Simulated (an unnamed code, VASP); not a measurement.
**Ga2O3: VASP beside the unnamed code**

One calculation is typed for both programs; each brings its own data sets. How far apart do they land? The structure shown is the end of the unnamed-code relaxation below.

Method: plane waves, with VASP 6.6.1 beside it; PBEsol, in the unnamed code.

### Step 1. The structure

Symmetry: C2/m, No. 12, monoclinic system. Conventional cell: a = 10.458 Å, b = 2.892 Å, c = 6.063 Å, α = 90.00°, β = 104.35°, γ = 90.00°. Nearest to Ga lie 6 O at 1.81 to 2.23 Å. Nearest to Ga lie 6 O at 1.80 to 2.02 Å. O has 5 Ga at 1.87 to 2.23 Å nearest. O has 4 Ga at 1.87 to 2.02 Å nearest. O has 3 Ga at 1.80 to 1.81 Å nearest. Farther neighbours and most contacts between anions are not listed.

### Step 2. The unnamed code: relaxation, PBEsol

The unnamed code runs on its PAW soft_1 files.

This run makes the geometry at which the two programs are then compared.

File input.yaml:

```yaml
crystal:
  lattice:
    - [6.1392893026, -1.5236694963, 0.0087492529]
    - [6.1392893026, 1.5236694963, 0.0087492529]
    - [-1.3852510983, 0.0, 5.6423503893]
  atoms:
    - { symbol: Ga, position: [0.0904434189, 0.0904434189, 0.7952615531] }
    - { symbol: Ga, position: [0.9095565811, 0.9095565811, 0.2047384469] }
    - { symbol: Ga, position: [0.6587693456, 0.6587693456, 0.3144124891] }
    - { symbol: Ga, position: [0.3412306544, 0.3412306544, 0.6855875109] }
    - { symbol: O, position: [0.165244096, 0.165244096, 0.109443588] }
    - { symbol: O, position: [0.834755904, 0.834755904, 0.890556412] }
    - { symbol: O, position: [0.1732366786, 0.1732366786, 0.5627977585] }
    - { symbol: O, position: [0.8267633214, 0.8267633214, 0.4372022415] }
    - { symbol: O, position: [0.4962714695, 0.4962714695, 0.2559635757] }
    - { symbol: O, position: [0.5037285305, 0.5037285305, 0.7440364243] }
kpoints:
  mp_grid: { grid: [9, 9, 5] }
scf:
  occupations: { method: fermi_dirac, width: 0.02 }
hamiltonian:
  xc: pbesol
  pseudopotentials: { kind: paw, paw: { folder: soft_1 }, xc_functional: pbe }
basis:
  ecutwfc: 600
output:
  forces: true
  stress: true
relax:
  f_tol: 0.005
  max_steps: 70
  cell: { stress_tol: 0.02, p_target: 30 }
```

Started as:

```console
dft run input.yaml --threads 4 --pin off --max-ram 10240MiB --backend cpu --events-out ev --progress --plain --runs-dir out
```

Numbers of over 12 decimals in the logs are rounded to 6 here.

What it wrote:

```text
basis.fft_grid_basis auto: the FFT boxes are laid along the combinations [[1, -1, 0], [0, 1, 0], [0, 0, 1]] of the cell's own vectors, 3.047, 6.326 and 5.810 Å long. The dense box has 25×54×48 points. Along the cell's own vectors, as sized, it would have 54×54×48, 2.16 times as many. Of the 4 symmetry operations that the crystal satisfies within crystal.symmetry.tolerance (time reversal apart; of a slab, those that k [...]
Engine: dft, aarch64-unknown-linux-gnu
Pseudopotentials: kind: paw
Pseudopotential: Ga, paw, valence charge 13, recommended cutoff 420 eV (normal), soft_1/Ga.paw
Pseudopotential: O, paw, valence charge 6, recommended cutoff 420 eV (normal), soft_1/O.paw
Functional definition: PBEsol
  exchange = pbesol_x
  correlation = pbesol_c
Crystal: 10 atoms, lattice volume = 105.597 Å³
Basis set: ecut = 600 eV, 3503 PW (Γ), FFT grids on a1−a2, a2, a3, exchange–correlation on 50×108×96 points (8 copies of the dense FFT grid, shifted against one another)
Bands: 54, of which v1, the nominal top of the filled ones, is band 44 counted from 1 (43 counted from 0)
Symmetry: 4 space group operations
Space group: C2/m (ITA 12), of the structure as read, at distance tolerance 4.7e-5 Å
k-points: 115 of 405
Non-local potential: Ga, projectors of the file, l = 0: 2, l = 1: 2, l = 2: 3, l = 3: 1
Non-local potential: O, projectors of the file, l = 0: 2, l = 1: 2, l = 2: 1
PAW form: soft (Blöchl's): semilocal exchange-correlation on the pseudo side does not see the compensation charge
PAW frozen core: Ga, regenerated for the run's functional, and the local potential with it (the file was generated under x = pbe(κ = 0.804, μ = 0.219515), c = pbe(β = 0.066725))
PAW frozen core: O, regenerated for the run's functional, and the local potential with it (the file was generated under x = pbe(κ = 0.804, μ = 0.219515), c = pbe(β = 0.066725))
PAW one-centre angular grid: Ga, 590 points (default); XC on 64 Gauss nodes
PAW one-centre angular grid: O, 110 points (default); XC on 64 Gauss nodes
Initial density: superposition of atomic densities (chi_scale 0.1, normalization cell, long waves kept (reshape's long-wave potential 0.04 eV rms))
Initial wavefunctions: pseudopotential atomic-orbital guess
Functional: x = pbesol(κ = 0.804, μ = 0.123457), c = pbesol(β = 0.046)
SCF iter   1: F=—  HF=-18344.137345 eV  |F-HF|=—  |Δ(HF+E_count)|=         —  Δρ=1.17e-1  dr2=6.52e0  ethr=3.10e-3  ⟨swp⟩=5.7  Hψ=21191  notcnv=0  defer=4
preconditioner: auto → Resta (q_TF=auto, 2.647 Å⁻¹)  ε∞=4.3  [insulator: Δε(μ)=2.647 eV  Ē_g=18.695 eV  σ=0.020 eV  W_gap=1.00  n_scr=34 (ndim 8)  ℏωp=33.9 eV  f_vac=0.000  D(μ)=0.00/eV (n_scr^D=0)  ε∞_Penn≈4.3]
SCF iter   2: F=—  HF=-18342.499651 eV  |F-HF|=—  |Δ(HF+E_count)|=    1.64e0  Δρ=5.32e-2  dr2=1.40e0  ethr=3.10e-3  ⟨swp⟩=2.0  Hψ=12326  notcnv=0  defer=439
SCF iter   3: F=—  HF=-18341.962525 eV  |F-HF|=—  |Δ(HF+E_count)|=   5.37e-1  Δρ=1.49e-2  dr2=1.76e-1  ethr=1.59e-3  ⟨swp⟩=2.0  Hψ=10852  notcnv=0  defer=439
SCF iter   4: F=—  HF=-18341.881818 eV  |F-HF|=—  |Δ(HF+E_count)|=   8.07e-2  Δρ=4.71e-3  dr2=1.82e-2  ethr=2.00e-4  ⟨swp⟩=2.1  Hψ=10858  notcnv=0  defer=439
SCF iter   5: F=—  HF=-18341.895669 eV  |F-HF|=—  |Δ(HF+E_count)|=   1.39e-2  Δρ=2.81e-3  dr2=5.15e-3  ethr=2.07e-5  ⟨swp⟩=2.0  Hψ=11448  notcnv=0  defer=439
SCF iter   6: F=—  HF=-18341.897035 eV  |F-HF|=—  |Δ(HF+E_count)|=   1.37e-3  Δρ=4.25e-4  dr2=1.57e-4  ethr=5.85e-6  ⟨swp⟩=2.0  Hψ=11007  notcnv=0  defer=439
SCF iter   7: F=—  HF=-18341.897208 eV  |F-HF|=—  |Δ(HF+E_count)|=   1.73e-4  Δρ=2.86e-4  dr2=6.69e-5  ethr=1.78e-7  ⟨swp⟩=2.0  Hψ=10855  notcnv=0  defer=439
SCF iter   8: F=—  HF=-18341.897199 eV  |F-HF|=—  |Δ(HF+E_count)|=   9.35e-6  Δρ=8.36e-5  dr2=4.89e-6  ethr=7.61e-8  ⟨swp⟩=2.0  Hψ=10912  notcnv=0  defer=439
SCF iter   9: F=—  HF=-18341.897200 eV  |F-HF|=—  |Δ(HF+E_count)|=   7.43e-7  Δρ=1.74e-5  dr2=2.75e-7  ethr=5.56e-9  ⟨swp⟩=2.0  Hψ=10261  notcnv=0  defer=439
SCF iter  10: F=-18341.897200 eV  HF=-18341.897200 eV  |F-HF|=3.32e-8  |Δ(HF+E_count)|=   2.00e-7  Δρ=6.04e-6  dr2=2.84e-8  ethr=1.14e-10  ⟨swp⟩=4.0  Hψ=21759  notcnv=0
SCF 1 converged in 10 iterations: F = -18341.897200 eV  dr2 = 2.84e-8
  greatest PAW one-centre occupation: 0.998 electrons in one spin orbital (limit 2), on the Ga atom at site 3 (counted from 0), in its partial waves of l = 2
[...]
SCF iter   4: F=—  HF=-18340.473118 eV  |F-HF|=—  |Δ(HF+E_count)|=   3.85e-5  Δρ=1.90e-4  dr2=2.34e-5  ethr=3.99e-8  ⟨swp⟩=3.2  Hψ=15889  notcnv=0
SCF iter   5: F=—  HF=-18340.473112 eV  |F-HF|=—  |Δ(HF+E_count)|=   5.39e-6  Δρ=3.95e-5  dr2=1.30e-6  ethr=2.66e-8  ⟨swp⟩=2.6  Hψ=11499  notcnv=0
SCF iter   6: F=-18340.473112 eV  HF=-18340.473112 eV  |F-HF|=1.18e-8  |Δ(HF+E_count)|=   1.44e-7  Δρ=1.30e-5  dr2=1.21e-7  ethr=4.36e-10  ⟨swp⟩=6.1  Hψ=31680  notcnv=0
SCF 9 converged in 6 iterations: F = -18340.473112 eV  dr2 = 1.21e-7
relax step   9: F+E_penalty+E_count = -18340.47311199 eV  Δ(F+E_penalty+E_count) = +5.307e-3 eV  max|allowed force component| = 3.434e-2 eV/Å  Δτ_max = 0.0183 Å  P = +29.972 GPa  Ω = 88.835 Å³  energy of the carried Pulay correction = +1.632e-3 eV  (6 SCF iters, dr2 threshold 3.83e-7 eV, accepted)
[...]
relax step  10: F+E_penalty+E_count = -18340.47246436 eV  Δ(F+E_penalty+E_count) = +6.476e-4 eV  max|allowed force component| = 6.468e-3 eV/Å  Δτ_max = 0.0018 Å  P = +29.995 GPa  Ω = 88.831 Å³  energy of the carried Pulay correction = +1.633e-3 eV  (5 SCF iters, dr2 threshold 7.37e-8 eV, accepted)
[...]
relax step  11: F+E_penalty+E_count = -18340.47252884 eV  Δ(F+E_penalty+E_count) = -6.448e-5 eV  max|allowed force component| = 6.260e-4 eV/Å  Δτ_max = 0.0005 Å  P = +29.999 GPa  Ω = 88.831 Å³  energy of the carried Pulay correction = +1.633e-3 eV  (5 SCF iters, dr2 threshold 3.31e-9 eV, accepted)
[...]
relax step  12: F+E_penalty+E_count = -18340.47125068 eV  Δ(F+E_penalty+E_count) = +1.278e-3 eV  max|allowed force component| = 6.882e-4 eV/Å  Δτ_max = 0.0000 Å  P = +30.006 GPa  Ω = 88.831 Å³  stress off target by 1.39e-2 GPa  SCF on the basis re-selected at this cell (its energy is not comparable with the rows above)  (7 SCF iters)
basis re-selected at this cell: Δ(F+E_penalty+E_count) = +1.278e-3 eV, ΔP = +0.007 GPa vs the last step (what re-selecting the basis moved, of the pressure what is left beyond the Pulay correction that the steps carried, after the strain that the cell walked since its last selection, with what the two solves' SCF thresholds leave and, on support functions, any second-order correction that the steps lacked; it is no measure of the basis error at this ecutwfc). The dense FFT grid was sized anew with the basis: this SCF ran on 24×45×50 points, the steps before it on 25×54×48, so part of this shift can come from that change (see relax.cell in the input reference). [rest of the remark cut]
SCF converged after 7 iterations
Free energy (F): -18340.471251 eV
Harris-Foulkes:  -18340.471251 eV  (|F-HF|=7.28e-12)
Internal energy: -18340.471251 eV  (E = F + TS)
E sigma→0 (E₀):  -18340.471251 eV
Fermi energy:    12.337944 eV
--- Per-component energies (eV) ---
  E_band       = 103.099188
  E_kinetic    = 1483.086688
  E_local      = -6202.359363  (includes V_loc(G=0)·N_el)
  E_nonlocal   = -20.617123
  E_hartree    = 3791.099598
  E_xc         = -677.597989
  E_vxc        = -772.964969  (∫ρ·V_xc dr)
  E_paw        = -8796.448667  (= ΣΔE_a)
  E_vpaw       = -1966.246363  (= ΣTr[D̂ρ^β])
  E_aug_tail   = 0.001107  (compensation charges beyond the density's cutoff)
  E_ewald      = -7921.299145
  E_core_change = 3.663644  (= ΣΔE_core)
  E_smearing   = -0.000000  (= −TS)
  E_closure    = -0.000000  (closes the sum)
  Σ components = -18340.471251   (vs F -18340.471251, Δ=0.00e0)
--- Forces (eV/Å), atoms counted from 1 ---
  atom   1  Ga     0.00053153     0.00000000     0.00008768
  atom   2  Ga    -0.00053153     0.00000000    -0.00008768
  atom   3  Ga     0.00026436     0.00000000    -0.00068820
  atom   4  Ga    -0.00026436     0.00000000     0.00068820
  atom   5  O      0.00000279     0.00000000    -0.00024234
  atom   6  O     -0.00000279     0.00000000     0.00024234
  atom   7  O     -0.00004587     0.00000000    -0.00036826
  atom   8  O      0.00004587     0.00000000     0.00036826
  atom   9  O     -0.00014557     0.00000000    -0.00012823
  atom  10  O      0.00014557     0.00000000     0.00012823
  max |Σ_I F_I| component: 2.71e-20 eV/Å
--- Stress (GPa, compression-positive) ---
       30.003468       0.000000       0.003114
        0.000000      30.000915      -0.000000
        0.003114      -0.000000      30.012986
  P = ⅓ Tr σ = 30.0058 GPa (300.058 kbar)
--- Relaxed structure (11 steps of the walk, 10 accepted, 1 SCFs on fresh bases) ---
  F+E_penalty+E_count = -18340.47125068 eV   max|allowed force component| = 6.882e-4 eV/Å   (the final SCF, on the basis selected at the relaxed cell)
  cell:  # Å, volume = 88.8309 Å³
    - [5.226599, -1.446148, -0.154014]
    - [5.226599, 1.446148, -0.154014]
    - [-1.329292, 5.591795761798731e-17, 5.915448]
  atoms:
    - { symbol: Ga, position: [0.129519, 0.129519, 0.831263] }
    - { symbol: Ga, position: [0.870481, 0.870481, 0.168737] }
    - { symbol: Ga, position: [0.650362, 0.650362, 0.332794] }
    - { symbol: Ga, position: [0.349638, 0.349638, 0.667206] }
    - { symbol: O, position: [0.205331, 0.205331, 0.144158] }
    - { symbol: O, position: [0.794669, 0.794669, 0.855842] }
    - { symbol: O, position: [0.151842, 0.151842, 0.534856] }
    - { symbol: O, position: [0.848158, 0.848158, 0.465144] }
    - { symbol: O, position: [0.476857, 0.476857, 0.195668] }
    - { symbol: O, position: [0.523143, 0.523143, 0.804332] }
```

Together with a second run for the bands (not shown), it took 3.9 min on 4 threads of Arm Neoverse V1, shared host.

(Part 1 of 2 ends here.)

[Lines on the potential files, build, host, timing and source positions are cut from VASP's logs without a mark.]

[Logs are printed without paths, hosts, clocks, repeated set-up lines and the standing remarks that a program may print on its own settings, such as how far it seeks lower states.]

[Hosts, paths, dates, database ids (printed as entryN), source tags and the programs' standing remarks are cut or masked in the printed files.]

[VASP runs that did not converge can be left out without a line of their own.]
